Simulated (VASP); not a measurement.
# A slab model of a single sheet of Bi2Te3, part 2 of 3

How does a single sheet of Bi2Te3 behave as a surface?

VASP 6.6.1; r2SCAN; plane waves and PAW (Te, Bi).

So far. Step 2 (Relaxing the slab): The run ended after 5 ionic steps, 0.005 eV below its first step, once the forces on the free atoms met EDIFFG = -0.03.

**3. Vacuum level and density of states**

A static run writes the electrostatic potential without exchange and correlation (LVHAR), which is flat in the vacuum and gives the level to count from. The dipole correction cancels the field that unlike faces would set up across the vacuum.

INCAR reads:

```
SYSTEM = Bi2Te3
PREC = Normal
ENCUT = 300
EDIFF = 1E-06
NELM = 120
ISMEAR = 0
SIGMA = 0.05
LREAL = .FALSE.
ALGO = Normal
METAGGA = R2SCAN
LASPH = .TRUE.
NBANDS = 29
LORBIT = 11
LWAVE = .FALSE.
LCHARG = .TRUE.
IDIPOL = 3
LDIPOL = .TRUE.
DIPOL = 0.5 0.5 0.5
LVHAR = .TRUE.
LVACPOTAV = .TRUE.
LELF = .TRUE.
NEDOS = 1500
```

POSCAR reads:

```
Bi2Te3
1.0
    4.3860000000      0.0000000000      0.0000000000
   -2.1930000000      3.7983874210      0.0000000000
    0.0000000000      0.0000000000     22.5530903334
Te Bi
3 2
Direct
    0.3333333330      0.6666666670      0.6670912348
    0.6666666670      0.3333333330      0.5000000000
    0.0000000000      0.0000000000      0.3329087652
    0.0000000000      0.0000000000      0.5909386099
    0.3333333330      0.6666666670      0.4090613901
```

KPOINTS reads:

```
Automatic mesh
0
Gamma
6 6 1
0 0 0
```

KPOINTS_OPT reads:

```
Line mode
14
Line-mode
Reciprocal
  0.00000000   0.00000000   0.00000000 GAMMA
  0.50000000   0.00000000   0.00000000 M

  0.50000000   0.00000000   0.00000000 M
  0.33333333   0.33333333   0.00000000 K

  0.33333333   0.33333333   0.00000000 K
  0.00000000   0.00000000   0.00000000 GAMMA
```

The projector-augmented-wave data sets are Te and Bi (PBE family, release 64).

Launch:

```sh
$ mpirun -np 2 vasp_std
```

What it wrote:

```text
[banner, memory and clock lines left out]
running    2 mpi-ranks, on    1 nodes
 distrk:  each k-point on    2 cores,    1 groups
 distr:  one band on    1 cores,    2 groups

 POSCAR found type information on POSCAR TeBi
 POSCAR found :  2 types and       5 ions
 [... a notice as in an earlier step ...]

 LDA part: xc-table for (None), standard interpolation
|                                                                             |
|           W    W    AA    RRRRR   N    N  II  N    N   GGGG   !!!           |
|           W    W   A  A   R    R  NN   N  II  NN   N  G    G  !!!           |
|           W    W  A    A  R    R  N N  N  II  N N  N  G       !!!           |
|           W WW W  AAAAAA  RRRRR   N  N N  II  N  N N  G  GGG   !            |
|           WW  WW  A    A  R   R   N   NN  II  N   NN  G    G                |
|           W    W  A    A  R    R  N    N  II  N    N   GGGG   !!!           |
|                                                                             |
|     The number of bands has been changed from the values supplied in        |
|     The orbitals not found in the WAVECAR file will be initialized with     |
|     random numbers, which is usually adequate. For correlated               |
|     calculations, however, you should redo the groundstate calculation.     |
|     I found NBANDS = 29. Now, NBANDS = 30.                                  |
|                                                                             |

 POSCAR, INCAR and KPOINTS ok, starting setup
 FFT: planning ... GRIDC
 FFT: planning ... GRID_SOFT
 FFT: planning ... GRID
 WAVECAR not read
 entering main loop
       N       E                     dE             d eps       ncg     rms          rms(c)
DAV:   1    -0.544256283086E+02   -0.54426E+02   -0.65070E+03   420   0.445E+02
DAV:   2    -0.184541450992E+03   -0.13012E+03   -0.12443E+03   582   0.103E+02
DAV:   3    -0.197823372891E+03   -0.13282E+02   -0.13143E+02   536   0.355E+01
DAV:   4    -0.198500553186E+03   -0.67718E+00   -0.67702E+00   542   0.826E+00
DAV:   5    -0.198513012607E+03   -0.12459E-01   -0.12459E-01   590   0.143E+00    0.686E+00
DAV:   6    -0.194425150046E+03    0.40879E+01   -0.13175E+00   500   0.420E+00    0.565E+00
DAV:   7    -0.194500165649E+03   -0.75016E-01   -0.39578E-01   476   0.231E+00    0.203E+00
DAV:   8    -0.194521611606E+03   -0.21446E-01   -0.87503E-02   500   0.977E-01    0.875E-01
DAV:   9    -0.194520666082E+03    0.94552E-03   -0.56690E-03   534   0.381E-01    0.505E-01
DAV:  10    -0.194521096522E+03   -0.43044E-03   -0.45298E-03   444   0.219E-01    0.155E-01
DAV:  11    -0.194521063978E+03    0.32544E-04   -0.81116E-04   470   0.101E-01    0.111E-01
DAV:  12    -0.194521131644E+03   -0.67667E-04   -0.82206E-05   508   0.347E-02    0.553E-02
DAV:  13    -0.194521196623E+03   -0.64979E-04   -0.26223E-05   470   0.212E-02    0.141E-02
DAV:  14    -0.194521223828E+03   -0.27205E-04   -0.28255E-06   444   0.776E-03    0.768E-03
DAV:  15    -0.194521266562E+03   -0.42734E-04   -0.73863E-06   500   0.109E-02    0.722E-03
DAV:  16    -0.194521296128E+03   -0.29566E-04   -0.22383E-06   474   0.637E-03    0.162E-03
DAV:  17    -0.194521310354E+03   -0.14227E-04   -0.18606E-06   474   0.595E-03    0.192E-03
DAV:  18    -0.194521323162E+03   -0.12808E-04   -0.84544E-07   446   0.413E-03    0.121E-03
DAV:  19    -0.194521329120E+03   -0.59579E-05   -0.28740E-07   430   0.266E-03    0.113E-03
DAV:  20    -0.194521333237E+03   -0.41168E-05   -0.32715E-07   406   0.304E-03    0.415E-04
DAV:  21    -0.194521335213E+03   -0.19768E-05   -0.26163E-07   410   0.289E-03    0.324E-04
DAV:  22    -0.194521335492E+03   -0.27894E-06   -0.58454E-08   320   0.144E-03
|                                                                             |
|           W    W    AA    RRRRR   N    N  II  N    N   GGGG   !!!           |
|           W    W   A  A   R    R  NN   N  II  NN   N  G    G  !!!           |
|           W    W  A    A  R    R  N N  N  II  N N  N  G       !!!           |
|           W WW W  AAAAAA  RRRRR   N  N N  II  N  N N  G  GGG   !            |
|           WW  WW  A    A  R   R   N   NN  II  N   NN  G    G                |
|           W    W  A    A  R    R  N    N  II  N    N   GGGG   !!!           |
|                                                                             |
|     Did not find any points to average over, which means that no vacuum     |
|     field-free region was found. Please increase the size of  your cell     |
|     in the dimension of the dipole correction to obtain accurate            |
|     workfunction values.                                                    |
|                                                                             |

   1 F= -.19452134E+03 E0= -.19452134E+03  d E =-.109441E-11
 Start KPOINTS_OPT (optional k-point list driver)
k-point batch [1-7\42]
       N       E                     dE             ncg
DAV:   1     0.232245165397E+02   -0.42495E+03      420
DAV:   2    -0.948293583508E+03   -0.97152E+03      608
DAV:   3    -0.105307430810E+04   -0.10478E+03      520
DAV:   4    -0.105793504727E+04   -0.48607E+01      570
DAV:   5    -0.105803040838E+04   -0.95361E-01      632
DAV:   6    -0.105803329639E+04   -0.28880E-02      578
DAV:   7    -0.105803340330E+04   -0.10692E-03      626
DAV:   8    -0.105803340863E+04   -0.53211E-05      514
DAV:   9    -0.105803340876E+04   -0.13764E-06      338
[...]
k-point batch [36-42\42]
       N       E                     dE             ncg
DAV:   1     0.234715837018E+02   -0.62865E+03      420
DAV:   2    -0.956922510797E+03   -0.98039E+03      628
DAV:   3    -0.106106594674E+04   -0.10414E+03      514
DAV:   4    -0.106588755343E+04   -0.48216E+01      554
DAV:   5    -0.106600507321E+04   -0.11752E+00      620
DAV:   6    -0.106600862823E+04   -0.35550E-02      578
DAV:   7    -0.106600877037E+04   -0.14215E-03      620
DAV:   8    -0.106600877756E+04   -0.71864E-05      522
DAV:   9    -0.106600877785E+04   -0.28924E-06      348
```

Wall time 98 s (2 MPI ranks of Intel Xeon Platinum 8488C (Sapphire Rapids), shared host); peak memory 0.36 GiB.

OUTCAR, selected parts (step 3):

```text
 Found      7 irreducible k-points:

   k-points           NKPTS =      7   k-points in BZ     NKDIM =      7   number of bands    NBANDS=     30

   NELECT =      28.0000    total number of electrons

 dipolmoment           0.000000      0.000000      0.000003 electrons x Angstroem

 E-fermi :  -0.6674

 k-point     1 :       0.0000    0.0000    0.0000
  band No.  band energies     occupation
    ...
     10      -1.8235      2.00000
     11      -1.6514      2.00000
     12      -1.2988      2.00000
     13      -1.2332      2.00000
     14      -1.2332      2.00000
     15       0.4149      0.00000
     16       0.8534      0.00000
     17       0.8534      0.00000
     18       1.7915      0.00000
     19       1.8442      0.00000
    ...

 k-point     2 :       0.1667   -0.0000    0.0000
  band No.  band energies     occupation
    ...
     10      -2.1685      2.00000
     11      -2.1527      2.00000
     12      -1.2290      2.00000
     13      -1.1808      2.00000
     14      -0.9029      2.00000
     15       0.8140      0.00000
     16       1.2176      0.00000
     17       1.3649      0.00000
     18       2.1332      0.00000
     19       2.2652      0.00000
    ...

  Total        0.3982617      0.3982617      0.2442513      0.0000000      0.0000000      0.0000000
  in kB        1.6982638      1.6982638      1.0415341      0.0000000      0.0000000      0.0000000
  external PRESSURE =       1.4793539 kB  Pullay stress =       0.0000000 kB

 POSITION                                       TOTAL-FORCE (eV/Angst)
 -----------------------------------------------------------------------------------
     -0.00000      2.53226     15.04497        -0.000000      0.000000      0.027924
      2.19300      1.26613     11.27655         0.000000      0.000000     -0.000000
      0.00000      0.00000      7.50812        -0.000000      0.000000     -0.027924
      0.00000      0.00000     13.32749        -0.000000     -0.000000      0.014459
     -0.00000      2.53226      9.22560         0.000000      0.000000     -0.014459
 -----------------------------------------------------------------------------------
    total drift:                                0.000001     -0.000001     -0.000064

  FREE ENERGIE OF THE ION-ELECTRON SYSTEM (eV)
  ---------------------------------------------------
  free  energy   TOTEN  =      -194.5213354924 eV

  energy  without entropy=     -194.5213354924  energy(sigma->0) =     -194.52133549

 vacuum level on the upper side and lower side of the slab         4.771         4.771

[... 8 parts as in an earlier step ...]

[... 6 further parts left out ...]
```

This step gave:

* electronic cycles: 22
* Fermi energy: -0.6674 eV
* least gap on mesh and path: 1.279 eV
* least direct gap on mesh and path: 1.513 eV
* dipole moment: 0, 0, 3.00e-6 e·Å
* vacuum levels: 4.771, 4.771 eV
* ionisation potentials of the upper and lower face: 5.635, 5.635 eV
* electron affinities of the upper and lower face: 4.356, 4.356 eV

Electronic bands along the path, in eV, zero at the valence-band top; v1 is the highest filled band, c1 the lowest empty one:

```tsv
point	v4	v3	v2	v1	c1	c2	c3	c4
Γ	-0.79	-0.44	-0.37	-0.37	1.28	1.72	1.72	2.66
0.46 of the way	-1.27	-0.81	-0.36	-0.05	1.74	2.26	2.54	3.27
M	-1.79	-1.04	-0.67	-0.59	1.74	2.45	2.54	3.60
0.46 of the way	-2.08	-0.97	-0.67	-0.36	2.15	2.48	2.62	3.86
K	-2.33	-1.19	-0.43	-0.43	2.22	2.82	2.82	4.14
0.46 of the way	-1.61	-0.69	-0.38	-0.21	2.04	2.41	2.57	3.38
Γ	-0.79	-0.44	-0.37	-0.37	1.28	1.72	1.72	2.66
```

Of the projections kept (Te, Bi), the largest for each band there; the rest of the weight can lie on other orbitals:

```tsv
point	v4	v3	v2	v1	c1	c2	c3	c4
Γ	Te 0.73	Te 0.73	Te 0.91	Te 0.91	Bi 0.71	Bi 0.68	Bi 0.68	Bi 0.64
M	Te 0.60	Te 0.83	Te 0.83	Te 0.92	Bi 0.67	Bi 0.60	Bi 0.55	Bi 0.56
K	Te 0.51	Te 0.91	Te 0.84	Te 0.84	Bi 0.60	Bi 0.59	Bi 0.59	Bi 0.56
Γ	Te 0.73	Te 0.73	Te 0.91	Te 0.91	Bi 0.71	Bi 0.68	Bi 0.68	Bi 0.64
```

The density of states has structure finer than the step of the table below, so its rows give means over 0.5 eV, whole bins alone (the curve runs from -12.0 to 9.15 eV). Peaks (eV: height): total -0.28: 12.2, 7.49: 11.8, 7.65: 10.5, 8.74: 12.0; Te s -10.38: 6.22, -9.88: 2.65, -9.63: 2.12, -8.96: 2.21; Te p -1.87: 2.74, -0.95: 3.18, -0.61: 3.78, -0.28: 5.34; Te d 6.40: 0.646, 7.49: 0.719, 8.74: 1.21, 9.07: 0.597; Bi s -11.55: 2.44, -11.30: 2.99, -9.88: 1.65, -8.96: 1.98.

Means over bins of 0.084 eV. Density of states against energy, zero at the valence-band top; means over each step; values in states/eV/cell:

```tsv
energy (eV)	total	Te s	Te p	Te d	Bi s	Bi p	Bi d
-11.5	2.84	0.687	0.0361	0.00323	1.39	0.0287	0.00399
-11.0	1.30	0.345	0.0158	0.00176	0.613	0.0193	0.00167
-10.5	4.34	2.69	0.0107	8.4e-4	0.197	0.134	0.0167
-10.0	1.70	0.769	0.0180	0.00132	0.454	0.0404	0.00593
-9.5	2.62	1.12	0.0257	0.00309	0.857	0.0410	0.00953
-9.0	2.02	0.810	0.0250	0.00183	0.727	0.0371	0.00325
-8.5	0.481	0.189	0.00592	4.8e-4	0.186	0.00980	2.5e-4
-8.0	0.668	0.276	0.00770	3.3e-4	0.270	0.00638	1.2e-4
-7.5	0.110	0.0468	0.00132	0	0.0449	3.3e-5	3.3e-5
-7.0	0	0	0	0	0	0	0
-6.5	0	0	0	0	0	0	0
-6.0	0	0	0	0	0	0	0
-5.5	0	0	0	0	0	0	0
-5.0	0	0	0	0	0	0	0
-4.5	1.00	0.0129	0.221	0.00166	1.3e-4	0.248	0.00198
-4.0	1.62	0.0191	0.364	0.00352	7.3e-4	0.404	0.00509
-3.5	3.09	0.0266	0.742	0.00998	0.0132	0.787	0.0140
-3.0	4.79	0.0701	1.21	0.0172	0.0310	1.15	0.0293
-2.5	4.30	0.0788	1.16	0.0169	0.0267	1.04	0.0281
-2.0	5.61	0.0893	1.64	0.0250	0.0211	1.32	0.0523
-1.5	2.78	0.0368	0.905	0.0113	0.0284	0.540	0.0343
-1.0	3.58	0.00881	1.47	0.00541	0.0634	0.200	0.0952
-0.5	7.24	0.0139	3.20	0.00829	0.307	0.108	0.191
0.0	1.98	0.00458	0.879	0.00176	0.125	0.0450	0.0341
0.5	0	0	0	0	0	0	0
1.0	0.0369	0.00477	0.00114	4.9e-4	2.6e-4	0.0151	7.9e-5
1.5	1.09	0.0672	0.120	0.0206	0.0131	0.418	0.00998
2.0	4.09	0.117	0.596	0.0914	0.0301	1.56	0.0498
2.5	6.33	0.142	1.29	0.134	0.0512	2.11	0.0831
3.0	2.42	0.0559	0.505	0.0422	0.0131	0.892	0.0210
3.5	2.75	0.0649	0.584	0.0547	0.0130	0.970	0.0205
4.0	3.01	0.0286	0.702	0.0683	0.00610	1.09	0.0293
4.5	3.37	0.0283	0.681	0.118	0.00558	0.904	0.111
5.0	3.23	0.0272	0.496	0.151	0.00560	0.669	0.172
5.5	2.52	0.00672	0.0428	0.159	0.00182	0.0341	0.242
6.0	1.75	0.00895	0.0490	0.0665	0.00209	0.0519	0.105
6.5	4.78	0.0216	0.162	0.230	0.00569	0.104	0.315
7.0	3.98	0.0121	0.121	0.245	0.00628	0.153	0.340
7.5	7.72	0.0541	0.341	0.482	0.0246	0.161	0.585
8.0	4.72	0.0462	0.233	0.275	0.0326	0.117	0.236
8.5	6.23	0.0384	0.226	0.473	0.0155	0.187	0.424
```

The planar average of the electrostatic potential oscillates, so the rows of the table below give means over windows of 2 Å about each position, cut where the curve ends. Its maxima inside the range that stand out by 2 % of the span (Å: eV): 8.3: -4.21, 10.3: -0.431, 12.2: -0.431, 14.2: -4.21. Its minima: 7.5: -10.2, 9.2: -8.51, 11.3: -9.91, 13.4: -8.51, 15.0: -10.2.

Zero at the Fermi level. Planar average of the electrostatic potential against height; means over each step:

height (Å), planar average of the electrostatic potential (eV) and a bar from the least value:
```
     1.00        5.4 ##############################
     3.00        5.4 ##############################
     5.00        5.3 ##############################
     7.00       -3.4 #######
     9.00       -6.2 
    11.00       -5.4 ##
    13.00       -5.1 ###
    15.00       -5.9 #
    17.00        4.9 #############################
    19.00        5.4 ##############################
    21.00        5.4 ##############################
```

Density of states in the PAW spheres, an atom over height of the layer and energy from the Fermi level.

Ten even steps from '0' (0.00 states/eV) to '9' (1.06 states/eV), each cell a mean:
```
00000
00000
72927
72927
41514
43234
55355
66266
35353
35353
24342
02220
12221
01110
00000
00000
00000
00000
00000
00000
00000
00000
```
Columns: height of the layer (Å) from 7.5 to 15 (not evenly spaced); rows upwards: energy from the Fermi level (eV) from -7.9 to 0.5.

Electrostatic potential energy in the ca plane at fractional y = 0.000, with atoms of Te and Bi within 0.2 Å of it. With pseudopotentials it is smooth inside the atoms' cores, unlike the true potential.

Values in eV, 7 rows by 16 columns, each cell a mean:
```
  5   5   5   5   5   4 -27 -57 -10   3   4   0 -39 -47  -4   4
  5   5   5   5   5   4  -3 -15   0   2   3   2 -11 -15   1   3
  5   5   5   5   5   5   3   2   0   0   0   1   1   1   0   2
  5   5   5   5   5   5   4   3  -2  -2  -1   0   2   2  -1   1
  5   5   5   5   5   5   3   0   0   0   1   1   0  -1   1   2
  5   5   5   5   5   4  -9 -31  -2   2   3   2 -20 -26   0   4
  5   5   5   5   5   3 -32 -59 -13   3   4   0 -44 -51  -5   4
```
Columns run along c (16.0 Å, from fractional 0.02 to 0.73 of the cell; values clipped at the 3rd and 97th percentile), rows up along a (4.4 Å). Atoms in or near the plane, at fractional coordinates: Te at (0.33, 0.00), Bi at (0.59, 0.00).

Valence density in the ca plane at fractional y = 0.000, with atoms of Te and Bi within 0.2 Å of it. It is the smooth field of the valence electrons, not physical close to the nuclei.

Ten even steps from '0' (-0.32 e/Å³) to '9' (0.52 e/Å³), each cell a mean:
```
33333333333333446994279754444444577556754443
33333333333333445799898654444444567777654444
33333333333333344578987654444445566776655444
33333333333333344456666555555555555555555544
33333333333333334444555555556666554445566654
33333333333333333444445556666676554445566654
33333333333333333444445555556666554445566654
33333333333333334445555555555565555555566554
33333333333333344567776554444555556666655544
33333333333333445689998654444444567777654444
33333333333333445897689754444444577667654444
33333333333333446981069754444444676546754443
```
Columns run along c (16.0 Å, from fractional 0.02 to 0.73 of the cell), rows up along a (4.4 Å). Atoms in or near the plane, at fractional coordinates: Te at (0.33, 0.00), Bi at (0.59, 0.00).

ELF in the ca plane at fractional y = 0.000, with atoms of Te and Bi within 0.2 Å of it. It is the smooth field of the valence electrons, not physical close to the nuclei.

Ten even steps from '0' (0.00 × 1e-1) to '9' (9.48 × 1e-1), each cell a mean:
```
00000000001113589998678752000001389999862000
00000000000012578998888742000111269999752110
00000000000001367899888631111333246887644432
00000000000000124677775433223666533344456666
00000000000000001233333344335787642113567887
00000000000000000000112355446788752013578888
00000000000000000011222355445788742113577887
00000000000000013456654443334677532233467776
00000000000001246888887532112454334666555554
00000000011002478999888741001121258998743221
00000000001013579998778752000001389999852100
00000000000113689997567752000001489999862000
```
Columns run along c (16.0 Å, from fractional 0.02 to 0.73 of the cell), rows up along a (4.4 Å). Atoms in or near the plane, at fractional coordinates: Te at (0.33, 0.00), Bi at (0.59, 0.00).

The density of states holds every band computed, so its fall toward the upper end of the range is no gap.

The map of layer states is cut here 0.5 eV above the Fermi level, so it leaves out the states above that.

The vacuum level lies 5.63 eV above the highest filled level at the upper face; both faces agree, as the slab has next to no dipole.

The program found no field-free point at its default tolerance, but its printed level agrees with the flat part of the planar average.

**4. Putting the energies together**

This step: slab, r2SCAN; plane waves and PAW (VASP 6.6.1).

Derived from the runs above.

Numbers from this step:

```yaml
ionisation_potential_at_the_upper_face: 5.635 eV
```

[end of part 2 of 3]

[Lines on the potential files, build, host, timing and source positions are cut from VASP's logs without a mark.]

[Logs are printed without paths, hosts, clocks, repeated set-up lines and the standing remarks that a program may print on its own settings, such as how far it seeks lower states.]

[Hosts, paths, dates, database ids (printed as entryN), source tags and the programs' standing remarks are cut or masked in the printed files.]

[In band tables of VASP the shares of atoms and orbitals are scaled to a sum of 1 inside the atoms' spheres.]

[Runs that stopped without an error message from VASP are left out.]
